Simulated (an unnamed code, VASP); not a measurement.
# H3C2N (ionic liquid BMIM+ dicyanamide at 450 K): VASP beside the unnamed code

Wanted: the spread between two codes on one cell, functional and k mesh. The cell is taken from a series of runs on this material, whose earlier steps may have relaxed, scaled, displaced or heated it; both programs get it as it stands.

Main program and level: unnamed code; plane waves, with VASP 6.6.1 beside it; r2SCAN with D3(BJ).

### Step 1. The starting structure

The cell holds 90 atoms: 30 C, 15 N and 45 H. Cell: a = 9.903 Å, b = 9.903 Å, c = 9.903 Å, α = 90.0°, β = 90.0°, γ = 90.0°. As first built, before any earlier steps moved the atoms or strained the cell (in the runner's words): 3 BMIM+, 3 dicyanamide placed at random, at 1.05 g/cm^3; overlaps pushed apart, then 10 ps at 700 K with MMFF94 bonds, angles, torsions, charges and radii (Halgren, J. Comput. Chem. 17, 490 (1996)) in harmonic and 12-6 forms; charges of ions scaled by 0.8. Snapshot after 30 ps at 450 K and fixed volume. The cell carries charge +1.

Coordinates:

```cif
data_structure
_symmetry_space_group_name_H-M 'P 1'
_symmetry_Int_Tables_number 1
_cell_length_a 9.9027
_cell_length_b 9.9027
_cell_length_c 9.9027
_cell_angle_alpha 90.000
_cell_angle_beta 90.000
_cell_angle_gamma 90.000
_cell_volume 971.08
loop_
_atom_site_label
_atom_site_type_symbol
_atom_site_fract_x
_atom_site_fract_y
_atom_site_fract_z
_atom_site_occupancy
C1 C 0.03945 0.92380 0.43714 1
C2 C 0.02037 0.77177 0.45325 1
C3 C 0.89207 0.71469 0.38921 1
C4 C 0.88548 0.72405 0.23558 1
C5 C 0.71139 0.90872 0.20492 1
C6 C 0.70600 0.02654 0.13443 1
C7 C 0.87210 0.15522 0.98840 1
C8 C 0.90765 0.93674 0.10334 1
C9 C 0.73850 0.86971 0.72601 1
C10 C 0.70329 0.99364 0.64206 1
C11 C 0.56064 0.04343 0.66967 1
C12 C 0.52571 0.16392 0.58142 1
C13 C 0.34571 0.26216 0.73373 1
C14 C 0.21323 0.29572 0.71857 1
C15 C 0.04579 0.28815 0.52674 1
C16 C 0.28659 0.21735 0.52347 1
C17 C 0.13750 0.43000 0.16966 1
C18 C 0.25444 0.48525 0.08636 1
C19 C 0.28616 0.63232 0.11838 1
C20 C 0.40859 0.68750 0.04352 1
C21 C 0.30954 0.77791 0.82639 1
C22 C 0.32002 0.74442 0.69352 1
C23 C 0.44570 0.56732 0.56118 1
C24 C 0.44713 0.60286 0.80959 1
C25 C 0.96250 0.59120 0.87939 1
C26 C 0.81038 0.44495 0.78688 1
C27 C 0.61536 0.37309 0.07749 1
C28 C 0.72961 0.37484 0.27784 1
C29 C 0.27564 0.03540 0.13153 1
C30 C 0.38252 0.94614 0.31446 1
N31 N 0.83803 0.85483 0.18423 1
N32 N 0.82972 0.04196 0.07233 1
N33 N 0.38919 0.21401 0.61075 1
N34 N 0.17847 0.26690 0.58709 1
N35 N 0.39002 0.68875 0.89649 1
N36 N 0.40614 0.63559 0.68550 1
N37 N 0.00557 0.69329 0.92051 1
N38 N 0.92781 0.47178 0.83696 1
N39 N 0.70799 0.40745 0.73990 1
N40 N 0.56177 0.32856 0.98130 1
N41 N 0.66814 0.43578 0.17880 1
N42 N 0.78786 0.33228 0.37148 1
N43 N 0.20888 0.03400 0.03384 1
N44 N 0.35052 0.04872 0.23884 1
N45 N 0.41912 0.86284 0.39028 1
H46 H 0.05988 0.95209 0.33257 1
H47 H 0.94982 0.97894 0.47018 1
H48 H 0.12502 0.95883 0.49723 1
H49 H 0.10798 0.71901 0.41083 1
H50 H 0.01825 0.74682 0.56084 1
H51 H 0.80264 0.76253 0.43322 1
H52 H 0.88416 0.60746 0.41413 1
H53 H 0.81665 0.64811 0.19525 1
H54 H 0.98409 0.70709 0.19001 1
H55 H 0.63676 0.85999 0.26736 1
H56 H 0.62568 0.09863 0.12167 1
H57 H 0.79753 0.17228 0.90958 1
H58 H 0.97023 0.13114 0.94559 1
H59 H 0.88115 0.24553 0.05051 1
H60 H 0.00948 0.92224 0.06758 1
H61 H 0.67428 0.78414 0.69867 1
H62 H 0.84339 0.83923 0.71227 1
H63 H 0.72366 0.88915 0.83375 1
H64 H 0.71311 0.97042 0.53434 1
H65 H 0.77509 0.07527 0.66270 1
H66 H 0.55115 0.07177 0.77620 1
H67 H 0.48838 0.96232 0.65025 1
H68 H 0.59624 0.24681 0.59804 1
H69 H 0.52752 0.13662 0.47477 1
H70 H 0.41203 0.26850 0.81994 1
H71 H 0.14047 0.33625 0.78843 1
H72 H 0.96890 0.23767 0.58664 1
H73 H 0.02327 0.39559 0.52245 1
H74 H 0.04510 0.24693 0.42528 1
H75 H 0.29086 0.18501 0.41937 1
H76 H 0.12276 0.32241 0.15059 1
H77 H 0.15663 0.44326 0.27771 1
H78 H 0.04298 0.48187 0.14616 1
H79 H 0.23072 0.47537 0.97876 1
H80 H 0.34429 0.42338 0.10366 1
H81 H 0.30746 0.64439 0.22623 1
H82 H 0.19871 0.69587 0.09523 1
H83 H 0.49829 0.62701 0.06390 1
H84 H 0.42963 0.79120 0.07387 1
H85 H 0.25473 0.85717 0.87705 1
H86 H 0.27887 0.78955 0.60373 1
H87 H 0.36085 0.50790 0.52376 1
H88 H 0.53118 0.50200 0.58274 1
H89 H 0.47214 0.64368 0.48687 1
H90 H 0.51490 0.52124 0.83453 1
```

### Step 2. The unnamed code: single point, r2SCAN with D3(BJ)

The unnamed code runs on its default PAW (the set named soft_2) files.

With cell and atoms fixed, the geometry can't cause a difference; cores, projectors, grids and the points listed under the comparison can.

Input file input.yaml:

```yaml
crystal:
  lattice:
    - [9.90267, 0.0, 0.0]
    - [0.0, 9.90267, 0.0]
    - [0.0, 0.0, 9.90267]
  atoms:
    - { symbol: C, position: [0.03945, 0.9238, 0.43714] }
    - { symbol: C, position: [0.02037, 0.77177, 0.45325] }
    - { symbol: C, position: [0.89207, 0.71469, 0.38921] }
    - { symbol: C, position: [0.88548, 0.72405, 0.23558] }
    - { symbol: "N", position: [0.83803, 0.85483, 0.18423] }
    - { symbol: C, position: [0.71139, 0.90872, 0.20492] }
    - { symbol: C, position: [0.706, 0.02654, 0.13443] }
    - { symbol: "N", position: [0.82972, 0.04196, 0.07233] }
    - { symbol: C, position: [0.8721, 0.15522, 0.9884] }
    - { symbol: C, position: [0.90765, 0.93674, 0.10334] }
    - { symbol: H, position: [0.05988, 0.95209, 0.33257] }
    - { symbol: H, position: [0.94982, 0.97894, 0.47018] }
    - { symbol: H, position: [0.12502, 0.95883, 0.49723] }
    - { symbol: H, position: [0.10798, 0.71901, 0.41083] }
    - { symbol: H, position: [0.01825, 0.74682, 0.56084] }
    - { symbol: H, position: [0.80264, 0.76253, 0.43322] }
    - { symbol: H, position: [0.88416, 0.60746, 0.41413] }
    - { symbol: H, position: [0.81665, 0.64811, 0.19525] }
    - { symbol: H, position: [0.98409, 0.70709, 0.19001] }
    - { symbol: H, position: [0.63676, 0.85999, 0.26736] }
    - { symbol: H, position: [0.62568, 0.09863, 0.12167] }
    - { symbol: H, position: [0.79753, 0.17228, 0.90958] }
    - { symbol: H, position: [0.97023, 0.13114, 0.94559] }
    - { symbol: H, position: [0.88115, 0.24553, 0.05051] }
    - { symbol: H, position: [0.00948, 0.92224, 0.06758] }
    - { symbol: C, position: [0.7385, 0.86971, 0.72601] }
    - { symbol: C, position: [0.70329, 0.99364, 0.64206] }
    - { symbol: C, position: [0.56064, 0.04343, 0.66967] }
    - { symbol: C, position: [0.52571, 0.16392, 0.58142] }
    - { symbol: "N", position: [0.38919, 0.21401, 0.61075] }
    - { symbol: C, position: [0.34571, 0.26216, 0.73373] }
    - { symbol: C, position: [0.21323, 0.29572, 0.71857] }
    - { symbol: "N", position: [0.17847, 0.2669, 0.58709] }
    - { symbol: C, position: [0.04579, 0.28815, 0.52674] }
    - { symbol: C, position: [0.28659, 0.21735, 0.52347] }
    - { symbol: H, position: [0.67428, 0.78414, 0.69867] }
    - { symbol: H, position: [0.84339, 0.83923, 0.71227] }
    - { symbol: H, position: [0.72366, 0.88915, 0.83375] }
    - { symbol: H, position: [0.71311, 0.97042, 0.53434] }
    - { symbol: H, position: [0.77509, 0.07527, 0.6627] }
    - { symbol: H, position: [0.55115, 0.07177, 0.7762] }
    - { symbol: H, position: [0.48838, 0.96232, 0.65025] }
    - { symbol: H, position: [0.59624, 0.24681, 0.59804] }
    - { symbol: H, position: [0.52752, 0.13662, 0.47477] }
    - { symbol: H, position: [0.41203, 0.2685, 0.81994] }
    - { symbol: H, position: [0.14047, 0.33625, 0.78843] }
    - { symbol: H, position: [0.9689, 0.23767, 0.58664] }
    - { symbol: H, position: [0.02327, 0.39559, 0.52245] }
    - { symbol: H, position: [0.0451, 0.24693, 0.42528] }
    - { symbol: H, position: [0.29086, 0.18501, 0.41937] }
    - { symbol: C, position: [0.1375, 0.43, 0.16966] }
    - { symbol: C, position: [0.25444, 0.48525, 0.08636] }
    - { symbol: C, position: [0.28616, 0.63232, 0.11838] }
    - { symbol: C, position: [0.40859, 0.6875, 0.04352] }
    - { symbol: "N", position: [0.39002, 0.68875, 0.89649] }
    - { symbol: C, position: [0.30954, 0.77791, 0.82639] }
    - { symbol: C, position: [0.32002, 0.74442, 0.69352] }
    - { symbol: "N", position: [0.40614, 0.63559, 0.6855] }
    - { symbol: C, position: [0.4457, 0.56732, 0.56118] }
    - { symbol: C, position: [0.44713, 0.60286, 0.80959] }
    - { symbol: H, position: [0.12276, 0.32241, 0.15059] }
    - { symbol: H, position: [0.15663, 0.44326, 0.27771] }
    - { symbol: H, position: [0.04298, 0.48187, 0.14616] }
    - { symbol: H, position: [0.23072, 0.47537, 0.97876] }
    - { symbol: H, position: [0.34429, 0.42338, 0.10366] }
    - { symbol: H, position: [0.30746, 0.64439, 0.22623] }
    - { symbol: H, position: [0.19871, 0.69587, 0.09523] }
    - { symbol: H, position: [0.49829, 0.62701, 0.0639] }
    - { symbol: H, position: [0.42963, 0.7912, 0.07387] }
    - { symbol: H, position: [0.25473, 0.85717, 0.87705] }
    - { symbol: H, position: [0.27887, 0.78955, 0.60373] }
    - { symbol: H, position: [0.36085, 0.5079, 0.52376] }
    - { symbol: H, position: [0.53118, 0.502, 0.58274] }
    - { symbol: H, position: [0.47214, 0.64368, 0.48687] }
    - { symbol: H, position: [0.5149, 0.52124, 0.83453] }
    - { symbol: "N", position: [0.00557, 0.69329, 0.92051] }
    - { symbol: C, position: [0.9625, 0.5912, 0.87939] }
    - { symbol: "N", position: [0.92781, 0.47178, 0.83696] }
    - { symbol: C, position: [0.81038, 0.44495, 0.78688] }
    - { symbol: "N", position: [0.70799, 0.40745, 0.7399] }
    - { symbol: "N", position: [0.56177, 0.32856, 0.9813] }
    - { symbol: C, position: [0.61536, 0.37309, 0.07749] }
    - { symbol: "N", position: [0.66814, 0.43578, 0.1788] }
    - { symbol: C, position: [0.72961, 0.37484, 0.27784] }
    - { symbol: "N", position: [0.78786, 0.33228, 0.37148] }
    - { symbol: "N", position: [0.20888, 0.034, 0.03384] }
    - { symbol: C, position: [0.27564, 0.0354, 0.13153] }
    - { symbol: "N", position: [0.35052, 0.04872, 0.23884] }
    - { symbol: C, position: [0.38252, 0.94614, 0.31446] }
    - { symbol: "N", position: [0.41912, 0.86284, 0.39028] }
total_charge: 1
kpoints:
  mp_grid: { grid: [1, 1, 1] }
hamiltonian:
  xc: r2scan
  dispersion: d3bj
scf:
  occupations: { method: fermi_dirac, width: 0.01 }
  lower_state_search: "off"
output:
  forces: true
  stress: true
  populations: true
  dos:
    method: { smearing: { sigma: 0.08 } }
    de: 0.1
    projected: { site_lists: { C: [C], H: [H], "N": ["N"] } }
  eigenvalues: true
  write_density: true
  write_potential: true
  volumetric_format: npy
magnetization:
  spin_polarized: true
  initial_magnetization: 1
```

The run is started by

```console
$ dft run input.yaml --threads 4 --pin off --max-ram 8192MiB --backend cpu --events-out ev --progress --plain --runs-dir out
```

Numbers of over 12 decimals in the logs are rounded to 6 here.

The log of the run:

```text
Warning: the engine holds no damping parameters fitted to this dispersion correction and functional, so the run takes those fitted to r2scan beside the three-body term, which d3bj leaves out (hamiltonian.dispersion, under Limitations)
Engine: dft, x86_64-unknown-linux-gnu
Pseudopotentials: kind: paw
Pseudopotential: C, paw, valence charge 4, recommended cutoff 500 eV (meta_gga), C.paw
Pseudopotential: N, paw, valence charge 5, recommended cutoff 500 eV (meta_gga), N.paw
Pseudopotential: H, paw, valence charge 1, recommended cutoff 500 eV (meta_gga), H.paw
Functional definition: r2SCAN
  parameter k0 = 0.174
  parameter k1 = 0.065
  parameter a1 = 4.9479
  exchange = r2scan_x(k0 = k0, k1 = k1, a1 = a1)
  correlation = r2scan_c
Crystal: 90 atoms, lattice volume = 971.084 Å³
Basis set: ecut = 500 eV, 24573 PW (Γ), exchange–correlation on 300×300×300 points (64 copies of the dense FFT grid, shifted against one another)
Bands: 210, of which v1, the nominal top of the filled ones, is band 120 counted from 1 (119 counted from 0)
Symmetry: 1 space group operations
Space group: P1 (ITA 1), of the structure as read, at distance tolerance 9.9e-5 Å
Magnetic group: BNS 1.1 (UNI 1), of the structure as read, at distance tolerance 9.9e-5 Å
k-points: 1
Non-local potential: C, projectors of the file, l = 0: 2, l = 1: 2, l = 2: 1
Non-local potential: N, projectors of the file, l = 0: 2, l = 1: 2, l = 2: 1
Non-local potential: H, projectors of the file, l = 0: 2, l = 1: 1
PAW form: soft (Blöchl's): semilocal exchange-correlation on the pseudo side does not see the compensation charge
PAW frozen core: C, regenerated for the run's functional (the file was generated under x = pbe(κ = 0.804, μ = 0.219515), c = pbe(β = 0.066725))
PAW frozen core: N, regenerated for the run's functional (the file was generated under x = pbe(κ = 0.804, μ = 0.219515), c = pbe(β = 0.066725))
PAW one-centre angular grid: C, 302 points (default); XC on 239 of its mesh's 2573 points in the sphere
PAW one-centre angular grid: N, 302 points (default); XC on 160 Gauss nodes
PAW one-centre angular grid: H, 302 points (default); XC on 160 Gauss nodes
Starting moments: Σ|m| = 1 μB on 90 of 90 sites
Initial wavefunctions: pseudopotential atomic-orbital guess
Functional: x = r2scan, c = r2scan; τ floored in thin density (d = 2e-4 eV/Å³)
SCF iter   1: F=-14002.098706 eV  HF=-14086.773594 eV  |F-HF|=8.47e1  |Δ(HF+E_count)|=         —  Δρ=5.65e-2 (↑5.60e-2 ↓5.65e-2)  dr2=1.34e2  dr2_τ=4.44e0  dr2_m=5.01e-2  M=0.508 μB ∫|m|=0.569 μB  β_m=0.30  ethr=3.10e-3  ⟨swp⟩=6.0  Hψ=1976  notcnv=0  defer=22
preconditioner: auto → Resta (q_TF=auto, 2.160 Å⁻¹)  ε∞=2.1  [insulator: Δε(μ)=0.022 eV  Ē_g=15.834 eV  σ=0.010 eV  W_gap=0.51  n_scr=170 (ndim 8)  ℏωp=17.0 eV  f_vac=0.079  D(μ)=37.10/eV (n_scr^D=304)  ε∞_Penn≈2.1]
spin=Collinear: Resta preconditioning applied to the charge; magnetization (m = ρ↑ − ρ↓) channel mixes plain (no charge-response kernel on spin).
SCF iter   2: F=-14031.213880 eV  HF=-14056.783188 eV  |F-HF|=2.56e1  |Δ(HF+E_count)|=    3.00e1  Δρ=3.68e-2 (↑3.61e-2 ↓3.68e-2)  dr2=4.98e1  dr2_τ=3.93e-1  dr2_m=1.58e-1  M=0.994 μB ∫|m|=1.049 μB  β_m=0.30  ethr=3.10e-3  ⟨swp⟩=3.0  Hψ=736  notcnv=0  defer=166  κ⁻¹=1.0e0(r=1)
SCF iter   3: F=-14039.647058 eV  HF=-14044.533517 eV  |F-HF|=4.89e0  |Δ(HF+E_count)|=    1.22e1  Δρ=1.73e-2 (↑1.51e-2 ↓1.73e-2)  dr2=9.75e0  dr2_τ=1.90e-1  dr2_m=4.47e-2  M=0.290 μB ∫|m|=0.536 μB  β_m=0.30  ethr=3.10e-3  ⟨swp⟩=3.5  Hψ=696  notcnv=0  defer=164  κ⁻¹=1.1e-1(r=2)
SCF iter   4: F=-14042.333763 eV  HF=-14044.237052 eV  |F-HF|=1.90e0  |Δ(HF+E_count)|=   2.96e-1  Δρ=1.42e-2 (↑1.03e-2 ↓1.42e-2)  dr2=4.54e0  dr2_τ=9.03e-2  dr2_m=1.87e-1  M=0.999 μB ∫|m|=1.113 μB  β_m=0.30  ethr=3.10e-3  ⟨swp⟩=2.0  Hψ=506  notcnv=0  defer=166  κ⁻¹=8.7e-2(r=3)
SCF iter   5: F=-14043.473530 eV  HF=-14043.848324 eV  |F-HF|=3.75e-1  |Δ(HF+E_count)|=   3.89e-1  Δρ=8.59e-3 (↑7.08e-3 ↓8.59e-3)  dr2=1.63e0  dr2_τ=3.03e-2  dr2_m=6.14e-2  M=1.000 μB ∫|m|=1.135 μB  β_m=0.30  ethr=1.90e-3  ⟨swp⟩=2.0  Hψ=324  notcnv=0  defer=166  κ⁻¹=2.2e-2(r=4)
SCF iter   6: F=-14043.594827 eV  HF=-14043.763619 eV  |F-HF|=1.69e-1  |Δ(HF+E_count)|=   8.47e-2  Δρ=4.58e-3 (↑3.21e-3 ↓4.58e-3)  dr2=5.32e-1  dr2_τ=4.25e-3  dr2_m=3.29e-2  M=1.000 μB ∫|m|=1.168 μB  β_m=0.30  ethr=6.82e-4  ⟨swp⟩=2.0  Hψ=507  notcnv=0  defer=166  κ⁻¹=3.8e-3(r=5)
SCF iter   7: F=-14043.702387 eV  HF=-14043.751712 eV  |F-HF|=4.93e-2  |Δ(HF+E_count)|=   1.19e-2  Δρ=2.50e-3 (↑1.63e-3 ↓2.50e-3)  dr2=1.45e-1  dr2_τ=1.10e-3  dr2_m=2.02e-2  M=1.000 μB ∫|m|=1.203 μB  β_m=1.20  ethr=2.23e-4  ⟨swp⟩=3.0  Hψ=423  notcnv=0  defer=166
Mixer restart at iter 7: flushing history
spin-set hold released at iteration 7 (site moments contracting): the magnetisation degrees of freedom join the quasi-Newton model from the next iteration; the mixer history was flushed
[...]
atom  64  H      0.00581788     0.00144641     0.01078226
  atom  65  H     -0.00928792     0.00612521     0.00020718
  atom  66  H     -0.00141855    -0.00252482    -0.01113887
  atom  67  H      0.00776419    -0.00641882     0.00406610
  atom  68  H     -0.00362197    -0.00015765    -0.00095118
  atom  69  H      0.00334106     0.00362250     0.00222356
  atom  70  H     -0.00501081     0.00833584     0.00072021
  atom  71  H     -0.00258494     0.00121376     0.00328394
  atom  72  H      0.00103521    -0.00250528     0.00060963
  atom  73  H      0.01095984    -0.01006669     0.00373241
  atom  74  H      0.00277129     0.00728856    -0.00714463
  atom  75  H      0.00250562    -0.00561647    -0.00447143
  atom  76  N      0.00030878     0.01671554     0.01798487
  atom  77  C      0.00786488     0.01445471    -0.00162901
  atom  78  N     -0.04133985    -0.02915894    -0.02077593
  atom  79  C      0.04948878     0.00862752     0.01921769
  atom  80  N     -0.01922508    -0.00703526    -0.00942933
  atom  81  N     -0.00067833    -0.00894945     0.00977122
  atom  82  C     -0.00244788     0.01468575    -0.02843369
  atom  83  N      0.00180234    -0.02839548     0.02081748
  atom  84  C     -0.00832235     0.03839972    -0.02481578
  atom  85  N      0.01664571    -0.02041250     0.03404152
  atom  86  N      0.00043362    -0.00184351     0.00414638
  atom  87  C     -0.01500716     0.00285932    -0.01491895
  atom  88  N      0.00485095     0.00683987     0.00679203
  atom  89  C      0.00414770    -0.00671137     0.00485872
  atom  90  N     -0.00154394    -0.00010867     0.00176084
  max |Σ_I F_I| component: 5.55e-5 eV/Å
--- Stress (GPa, compression-positive) ---
       -0.076520      -0.073113       0.086808
       -0.073113      -0.140847       0.053600
        0.086808       0.053600      -0.287682
  P = ⅓ Tr σ = -0.1683 GPa (-1.683 kbar)
--- Band table (eV) ---
  k-point 0 ↑: bands = [... 116 lower, -1.5224, -1.4132, -1.2746, -0.7510, 3.6648, 3.8950, 3.9700, 4.2893, ... 86 higher]
  k-point 0 ↓: bands = [... 116 lower, -1.4111, -0.9327, -0.5749, -0.5335, 3.6663, 3.8986, 3.9731, 4.2965, ... 86 higher]
--- Löwdin populations: 90 sites ---
  site symbol       q [e]    m [muB]
     0      C      4.4475    -0.0000
     1      C      4.2540     0.0001
     2      C      4.2609     0.0005
     3      C      4.1528     0.0009
     4      N      4.9619    -0.0000
     5      C      4.0650     0.0008
     6      C      4.0622     0.0002
     7      N      4.9543     0.0001
     8      C      4.3309    -0.0001
     9      C      3.8937     0.0003
    10      H      0.8281     0.0000
    11      H      0.8187    -0.0000
    12      H      0.8202     0.0000
    13      H      0.8308     0.0000
    14      H      0.8171     0.0000
    15      H      0.8215     0.0002
    16      H      0.7978    -0.0000
    17      H      0.7873    -0.0003
    18      H      0.8006    -0.0002
    19      H      0.7616    -0.0001
    20      H      0.7584    -0.0000
    21      H      0.7779    -0.0001
    22      H      0.7618    -0.0000
    23      H      0.7856     0.0000
[...]
82      N      5.2580     0.1908
    83      C      3.6858    -0.0599
    84      N      5.2802     0.1609
    85      N      5.3648     0.0463
    86      C      3.6895    -0.0156
    87      N      5.3387     0.0523
    88      C      3.7103    -0.0157
    89      N      5.3770     0.0453
  spilling = 0.013676 (of n_electrons = 239.000000)
```

Elapsed: 67 s, on 4 threads of Intel Xeon 6975P-C (Granite Rapids), shared host; peak memory 3.1 GiB.

In the SCF lines HF is the Harris–Foulkes energy and dr2 the Hartree energy of the density residual, in eV; the loop may stop once dr2 is under the threshold and the program's other checks hold. Hψ counts applications of the Hamiltonian.

(Part 1 of 2 ends here.)

[Lines on the potential files, build, host, timing and source positions are cut from VASP's logs without a mark.]

[Logs are printed without paths, hosts, clocks, repeated set-up lines and the standing remarks that a program may print on its own settings, such as how far it seeks lower states.]

[Hosts, paths, dates, database ids (printed as entryN), source tags and the programs' standing remarks are cut or masked in the printed files.]

[VASP runs that did not converge can be left out without a line of their own.]

[The MMFF94 radii named for the starting cell were scaled by 0.96; in molecules described by MMFF94, hydrogen bound to N, O or S took a small fixed 12-6 site in their place.]
